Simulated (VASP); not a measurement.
# RhN2 (Pnnm) in VASP: single point with PBEsol

Aim: the single point of RhN2 with PBEsol.

All numbers are computed with VASP 6.6.1; they aren't measurements. Logs are shortened: lines on timing, memory, paths and dates and some standing lists are left out, and cuts for length are marked.

### Step 1. The cell of the first run

Symmetry: Pnnm, No. 58, orthorhombic system. Conventional cell: a = 4.088 Å, b = 4.918 Å, c = 2.835 Å, α = 90.00°, β = 90.00°, γ = 90.00°. Within 3.0 Å of Rh (site symmetry 2/m) lie 12 N at 2.10 to 2.94 Å and 2 Rh at 2.83 Å. Within 1.7 Å of N (site symmetry m) lie 1 N at 1.30 Å.

### Step 2. Single point, PBEsol

File INCAR:

```
PREC = Accurate
ENCUT = 700
EDIFF = 1E-6
ISMEAR = -1
SIGMA = 0.1
LREAL = F
LASPH = T
NELM = 120
ALGO = Normal
ISIF = 2
LWAVE = F
LCHARG = T
GGA = PS
LELF = T
LVHAR = T
NBANDS = 36
GGA_COMPAT = F
```

File KPOINTS:

```
Automatic mesh
0
Gamma
  6 5 8
```

File POSCAR:

```
RhN2
1.0
    4.0875420000      0.0000000000      0.0000000000
    0.0000000000      4.9176890000      0.0000000000
    0.0000000000      0.0000000000      2.8345250000
Rh N
2 4
Direct
    0.5000000000      0.5000000000      0.5000000000
    0.0000000000      0.0000000000      0.0000000000
    0.3785140000      0.9149360000      0.5000000000
    0.6214860000      0.0850640000      0.5000000000
    0.1214860000      0.4149360000      0.0000000000
    0.8785140000      0.5850640000      0.0000000000
```

Potentials or basis: VASP PAW PBE potentials, release 64 (Rh_sv_GW, N).

On the command line:

```bash
$ cat potpaw_PBE.64/Rh_sv_GW/POTCAR potpaw_PBE.64/N/POTCAR > POTCAR
$ mpirun -np 1 vasp_std > vasp.out
```

OUTCAR:

```text
PREC = Accurate
   ENCUT = 700
   EDIFF = 1E-6
   ISMEAR = -1
   LREAL = F
   LASPH = T
   NELM = 120
   ISIF = 2
   GGA = PS

 ion  position               nearest neighbor table
   1  0.500  0.500  0.500-   3 2.10   4 2.10   5 2.14   6 2.14   5 2.14   6 2.14
   2  0.000  0.000  0.000-   5 2.10   6 2.10   3 2.14   4 2.14   3 2.14   4 2.14
   3  0.379  0.915  0.500-   4 1.30   1 2.10   2 2.14   2 2.14
   4  0.621  0.085  0.500-   3 1.30   1 2.10   2 2.14   2 2.14
   5  0.121  0.415  0.000-   6 1.30   2 2.10   1 2.14   1 2.14
   6  0.879  0.585  0.000-   5 1.30   2 2.10   1 2.14   1 2.14

  LATTYP: Found a simple orthorhombic cell.
 ALAT       =     2.8345250000
 B/A-ratio  =     1.4420553708
 C/A-ratio  =     1.7349252520

  Lattice vectors:

 A1 = (   0.0000000000,   0.0000000000,   2.8345250000)
 A2 = (   4.0875420000,   0.0000000000,   0.0000000000)
 A3 = (   0.0000000000,   4.9176890000,   0.0000000000)

Analysis of symmetry for initial positions (statically):
=====================================================================
 Subroutine PRICEL returns:
 Original cell was already a primitive cell.

 Routine SETGRP: Setting up the symmetry group for a
 simple orthorhombic supercell.

 Subroutine GETGRP returns: Found  8 space group operations
 (whereof  4 operations were pure point group operations)
 out of a pool of  8 trial point group operations.

The static configuration has the point symmetry C_2h.
 The point group associated with its full space group is D_2h.

Analysis of symmetry for dynamics (positions and initial velocities):
=====================================================================
 Subroutine PRICEL returns:
 Original cell was already a primitive cell.

 Routine SETGRP: Setting up the symmetry group for a
 simple orthorhombic supercell.

 Subroutine GETGRP returns: Found  8 space group operations
 (whereof  4 operations were pure point group operations)
 out of a pool of  8 trial point group operations.

The dynamic configuration has the point symmetry C_2h.
 The point group associated with its full space group is D_2h.

 Subroutine INISYM returns: Found  8 space group operations
 (whereof  4 operations are pure point group operations),
 and found     1 'primitive' translations

----------------------------------------------------------------------------------------

                                     Primitive cell

  volume of cell :      56.9775

  direct lattice vectors                    reciprocal lattice vectors
     4.087542000  0.000000000  0.000000000     0.244645804  0.000000000  0.000000000
     0.000000000  4.917689000  0.000000000     0.000000000  0.203347548  0.000000000
     0.000000000  0.000000000  2.834525000     0.000000000  0.000000000  0.352792796

  length of vectors
     4.087542000  4.917689000  2.834525000     0.244645804  0.203347548  0.352792796

  position of ions in fractional coordinates (direct lattice)
     0.500000000  0.500000000  0.500000000
     0.000000000  0.000000000  0.000000000
     0.378514000  0.914936000  0.500000000
     0.621486000  0.085064000  0.500000000
     0.121486000  0.414936000  0.000000000
     0.878514000  0.585064000  0.000000000

  ion indices of the primitive-cell ions
   primitive index   ion index
                 1           1
                 2           2
                 3           3
                 4           4
                 5           5
                 6           6

----------------------------------------------------------------------------------------

 KPOINTS: Automatic mesh

Automatic generation of k-mesh.
 Grid dimensions read from file:
 generate k-points for:    6    5    8

 Generating k-lattice:

  Cartesian coordinates                     Fractional coordinates (reciprocal lattice)
     0.040774301  0.000000000  0.000000000     0.166666667  0.000000000  0.000000000
     0.000000000  0.040669510  0.000000000     0.000000000  0.200000000  0.000000000
     0.000000000  0.000000000  0.044099099     0.000000000  0.000000000  0.125000000

  Length of vectors
     0.040774301  0.040669510  0.044099099

  Shift w.r.t. Gamma in fractional coordinates (k-lattice)
     0.000000000  0.000000000  0.000000000

 Subroutine IBZKPT returns following result:
 ===========================================

 Found     60 irreducible k-points:

 Following reciprocal coordinates:
            Coordinates               Weight
  0.000000  0.000000  0.000000      1.000000
  0.166667  0.000000  0.000000      2.000000
  0.333333  0.000000  0.000000      2.000000
  0.500000  0.000000  0.000000      1.000000
  0.000000  0.200000  0.000000      2.000000
  0.166667  0.200000  0.000000      4.000000
[... 16 lines left out ...]
  0.333333  0.400000  0.125000      8.000000
  0.500000  0.400000  0.125000      4.000000
 [... further k-points ...]
   k-points           NKPTS =     60   k-points in BZ     NKDIM =     60   number of bands    NBANDS=     36
   number of dos      NEDOS =    301   number of ions     NIONS =      6
   total plane-waves  NPLWV =  36288
   dimension x,y,z NGX =    36 NGY =   42 NGZ =   24
   dimension x,y,z NGXF=    72 NGYF=   84 NGZF=   48
   ions per type =               2   4
   NGX,Y,Z   is equivalent  to a cutoff of  14.64, 14.20, 14.08 a.u.
   NGXF,Y,Z  is equivalent  to a cutoff of  29.28, 28.40, 28.15 a.u.
 SYSTEM =  unknown system
   PREC   = accura    normal or accurate (medium, high low for compatibility)
   ISTART =      0    job   : 0-new  1-cont  2-samecut
   ICHARG =      2    charge: 1-file 2-atom 10-const
   ISPIN  =      1    spin polarized calculation?
   LNONCOLLINEAR =      F non collinear calculations
   LSORBIT =      F    spin-orbit coupling
   LASPH  =      T    aspherical Exc in radial PAW
   ENCUT  =  700.0 eV  51.45 Ry    7.17 a.u.   8.82 10.61  6.11*2*pi/ulx,y,z
   NELM   =    120;   NELMIN=  2; NELMDL= -5     # of ELM steps
   EDIFF  = 0.1E-05   stopping-criterion for ELM
   LREAL  =      F    real-space projection
   EDIFFG = 0.1E-04   stopping-criterion for IOM
   NSW    =      0    number of steps for IOM
   IBRION =     -1    ionic relax: 0-MD 1-quasi-New 2-CG
   NFREE  =      0    steps in history (QN), initial steepest desc. (CG)
   ISIF   =      2    stress and relaxation
   ISYM   =      2    0-nonsym 1-usesym 2-fastsym
   POTIM  = 0.5000    time-step for ionic-motion
   TEBEG  =    0.0;   TEEND  =   0.0 temperature during run
   PSTRESS=    0.0 pullay stress
   NELECT =      54.0000    total number of electrons
   NUPDOWN=      -1.0000    fix difference up-down
   EMIN   =  10.00;   EMAX   =-10.00  energy-range for DOS
   EFERMI =   0.00;   METHOD = LEGACY
   ISMEAR =    -1;   SIGMA  =   0.10  broadening in eV -4-tet -1-fermi 0-gaus
   EFERMI_NEDOS =   21; number of points for ismear=-14 and -15
   IALGO  =     38    algorithm
   IMIX   =      4    mixing-type and parameters
     AMIX     =   0.40;   BMIX     =  1.00
     AMIX_MAG =   1.60;   BMIX_MAG =  1.00
  volume/ion in A,a.u.               =       9.50        64.08
  Fermi-wavevector in a.u.,A,eV,Ry     =   1.608070  3.038811 35.183148  2.585888
  Thomas-Fermi vector in A             =   2.703998
   LORBIT       =      0    0 simple, 1 ext, 2 COOP (PROOUT), +10 PAW based schemes
   GGA     = PS    functional components
   LHFCALC =     F    Hartree Fock is set to
   AEXX    =    0.0000 exact exchange contribution
   IVDW    =     0    specifies the selected vdW correction
   LEPSILON=     F    determine dielectric tensor
   LRPA    =     F    only Hartree local field effects (RPA)
 non-spin polarized calculation
  energy-cutoff  :      700.00
  volume of cell :       56.98
 maximum number of plane-waves:      2428
 NGX is ok and might be reduce to    36
   NGX = 17   NGY = 21   NGZ = 13

 number of electron      54.0000007 magnetization

 Free energy of the ion-electron system (eV)
  ---------------------------------------------------
  ext. energy  EPLUGINS =         0.00000000
  ---------------------------------------------------
  free energy    TOTEN  =       -47.91125040 eV

  energy without entropy =      -47.81119281  energy(sigma->0) =      -47.86122161

 E-fermi :   8.3544     XC(G=0): -13.1759

 val. band max:        8.3540057911   @ k =   0.3333   0.4000   0.2500
 cond. band min:       8.3784308419   @ k =   0.5000   0.2000   0.2500
 fundamental gap:      0.0244250508
 Fermi energy:         8.3544154919

 k-point     1 :       0.0000    0.0000    0.0000
  band No.  band energies     occupation
      1     -70.5855      2.00000
      2     -70.5815      2.00000
      3     -38.5567      2.00000
      4     -38.5488      2.00000
      5     -38.4772      2.00000
      6     -38.4673      2.00000
[... 28 lines left out ...]
     35      16.7838      0.00000
     36      18.9986      0.00000

 k-point     2 :       0.1667    0.0000    0.0000
  band No.  band energies     occupation
      1     -70.5852      2.00000
      2     -70.5818      2.00000
      3     -38.5568      2.00000
      4     -38.5497      2.00000
      5     -38.4765      2.00000
      6     -38.4679      2.00000
[... 28 lines left out ...]
     35      17.6863      0.00000
     36      18.1420      0.00000

 k-point     3 :       0.3333    0.0000    0.0000
  band No.  band energies     occupation
      1     -70.5845      2.00000
      2     -70.5825      2.00000
      3     -38.5563      2.00000
      4     -38.5520      2.00000
      5     -38.4745      2.00000
      6     -38.4696      2.00000
[... 28 lines left out ...]
     35      18.3267      0.00000
     36      18.7562      0.00000

 k-point     4 :       0.5000    0.0000    0.0000
  band No.  band energies     occupation
      1     -70.5835      2.00000
      2     -70.5835      2.00000
      3     -38.5547      2.00000
      4     -38.5547      2.00000
      5     -38.4720      2.00000
      6     -38.4720      2.00000
[... 28 lines left out ...]
     35      18.4945      0.00000
     36      18.4950      0.00000

 k-point     5 :       0.0000    0.2000    0.0000
  band No.  band energies     occupation
      1     -70.5851      2.00000
      2     -70.5819      2.00000
      3     -38.5555      2.00000
      4     -38.5490      2.00000
      5     -38.4763      2.00000
      6     -38.4683      2.00000
[... 655 lines left out ...]
 k-point    22 :       0.1667    0.4000    0.1250
  band No.  band energies     occupation
      1     -70.5811      2.00000
      2     -70.5801      2.00000
      3     -38.5495      2.00000
      4     -38.5474      2.00000
      5     -38.5095      2.00000
      6     -38.5070      2.00000
[... 28 lines left out ...]
     35      18.9158      0.00000
     36      19.4913      0.00000

 k-point    23 :       0.3333    0.4000    0.1250
  band No.  band energies     occupation
      1     -70.5808      2.00000
      2     -70.5803      2.00000
      3     -38.5519      2.00000
      4     -38.5505      2.00000
      5     -38.5088      2.00000
      6     -38.5073      2.00000
[... 28 lines left out ...]
     35      17.8588      0.00000
     36      18.3727      0.00000

 k-point    24 :       0.5000    0.4000    0.1250
  band No.  band energies     occupation
      1     -70.5805      2.00000
      2     -70.5805      2.00000
      3     -38.5526      2.00000
      4     -38.5526      2.00000
      5     -38.5079      2.00000
      6     -38.5079      2.00000
[... 28 lines left out ...]
     35      17.4107      0.00000
     36      17.4107      0.00000

 [... further k-points ...]
[... 5 lines left out ...]
  --------------------------------------------------------------------------------------
  -------------------------------------------------------------------------------------
  Total       -4.9592409     -4.7832610     -4.2073396      0.0000000      0.0000000      0.0000000
  in kB     -139.4511842   -134.5027245   -118.3081236      0.0000000      0.0000000      0.0000000
  external PRESSURE =    -130.7540107 kB  Pullay stress =       0.0000000 kB

 VOLUME and BASIS-vectors are now :
 -----------------------------------------------------------------------------
  energy-cutoff  :      700.00
  volume of cell :       56.98
      direct lattice vectors                 reciprocal lattice vectors
     4.087542000  0.000000000  0.000000000     0.244645804  0.000000000  0.000000000
     0.000000000  4.917689000  0.000000000     0.000000000  0.203347548  0.000000000
     0.000000000  0.000000000  2.834525000     0.000000000  0.000000000  0.352792796

 POSITION                                       TOTAL-FORCE (eV/Angst)
 -----------------------------------------------------------------------------------
      2.04377      2.45884      1.41726         0.000000      0.000000      0.000000
      0.00000      0.00000      0.00000         0.000000      0.000000      0.000000
      1.54719      4.49937      1.41726        -0.264775     -0.154311     -0.000000
      2.54035      0.41832      1.41726         0.264775      0.154311      0.000000
      0.49658      2.04053      0.00000         0.264775     -0.154311      0.000000
      3.59096      2.87716      0.00000        -0.264775      0.154311     -0.000000
 -----------------------------------------------------------------------------------
    total drift:                                0.000000      0.000000      0.000000

  FREE ENERGIE OF THE ION-ELECTRON SYSTEM (eV)
  ---------------------------------------------------
  free  energy   TOTEN  =       -47.9112503970 eV

  energy  without entropy=      -47.8111928147  energy(sigma->0) =      -47.86122161
```

Wall time 2.6 min (1 thread of Intel Xeon Platinum 8375C at 2.90GHz (Ice Lake), shared host); peak memory 0.3 GiB.

Results:

```
Free energy            : -47.9113 eV
Pressure               : -13.1 GPa
Largest force          : 0.306 eV/Å
Band gap on the k mesh : zero (bands 27 and 28 overlap by 2.10 eV)
```

Forces in eV/Å, atoms in the order of the input:
```
Rh   0.000  0.000  0.000
Rh   0.000  0.000  0.000
N   -0.265 -0.154  0.000
N    0.265  0.154  0.000
N    0.265 -0.154  0.000
N   -0.265  0.154  0.000
```

Stress tensor (GPa, compression positive):
```
-13.95   0.00   0.00
  0.00 -13.45   0.00
  0.00   0.00 -11.83
```

Caveat: the cell stands under tension; the PAW data sets were made with another functional, which shifts forces and pressure a little.

The gap in the log of VASP goes by the Fermi energy; the results here count the filled bands.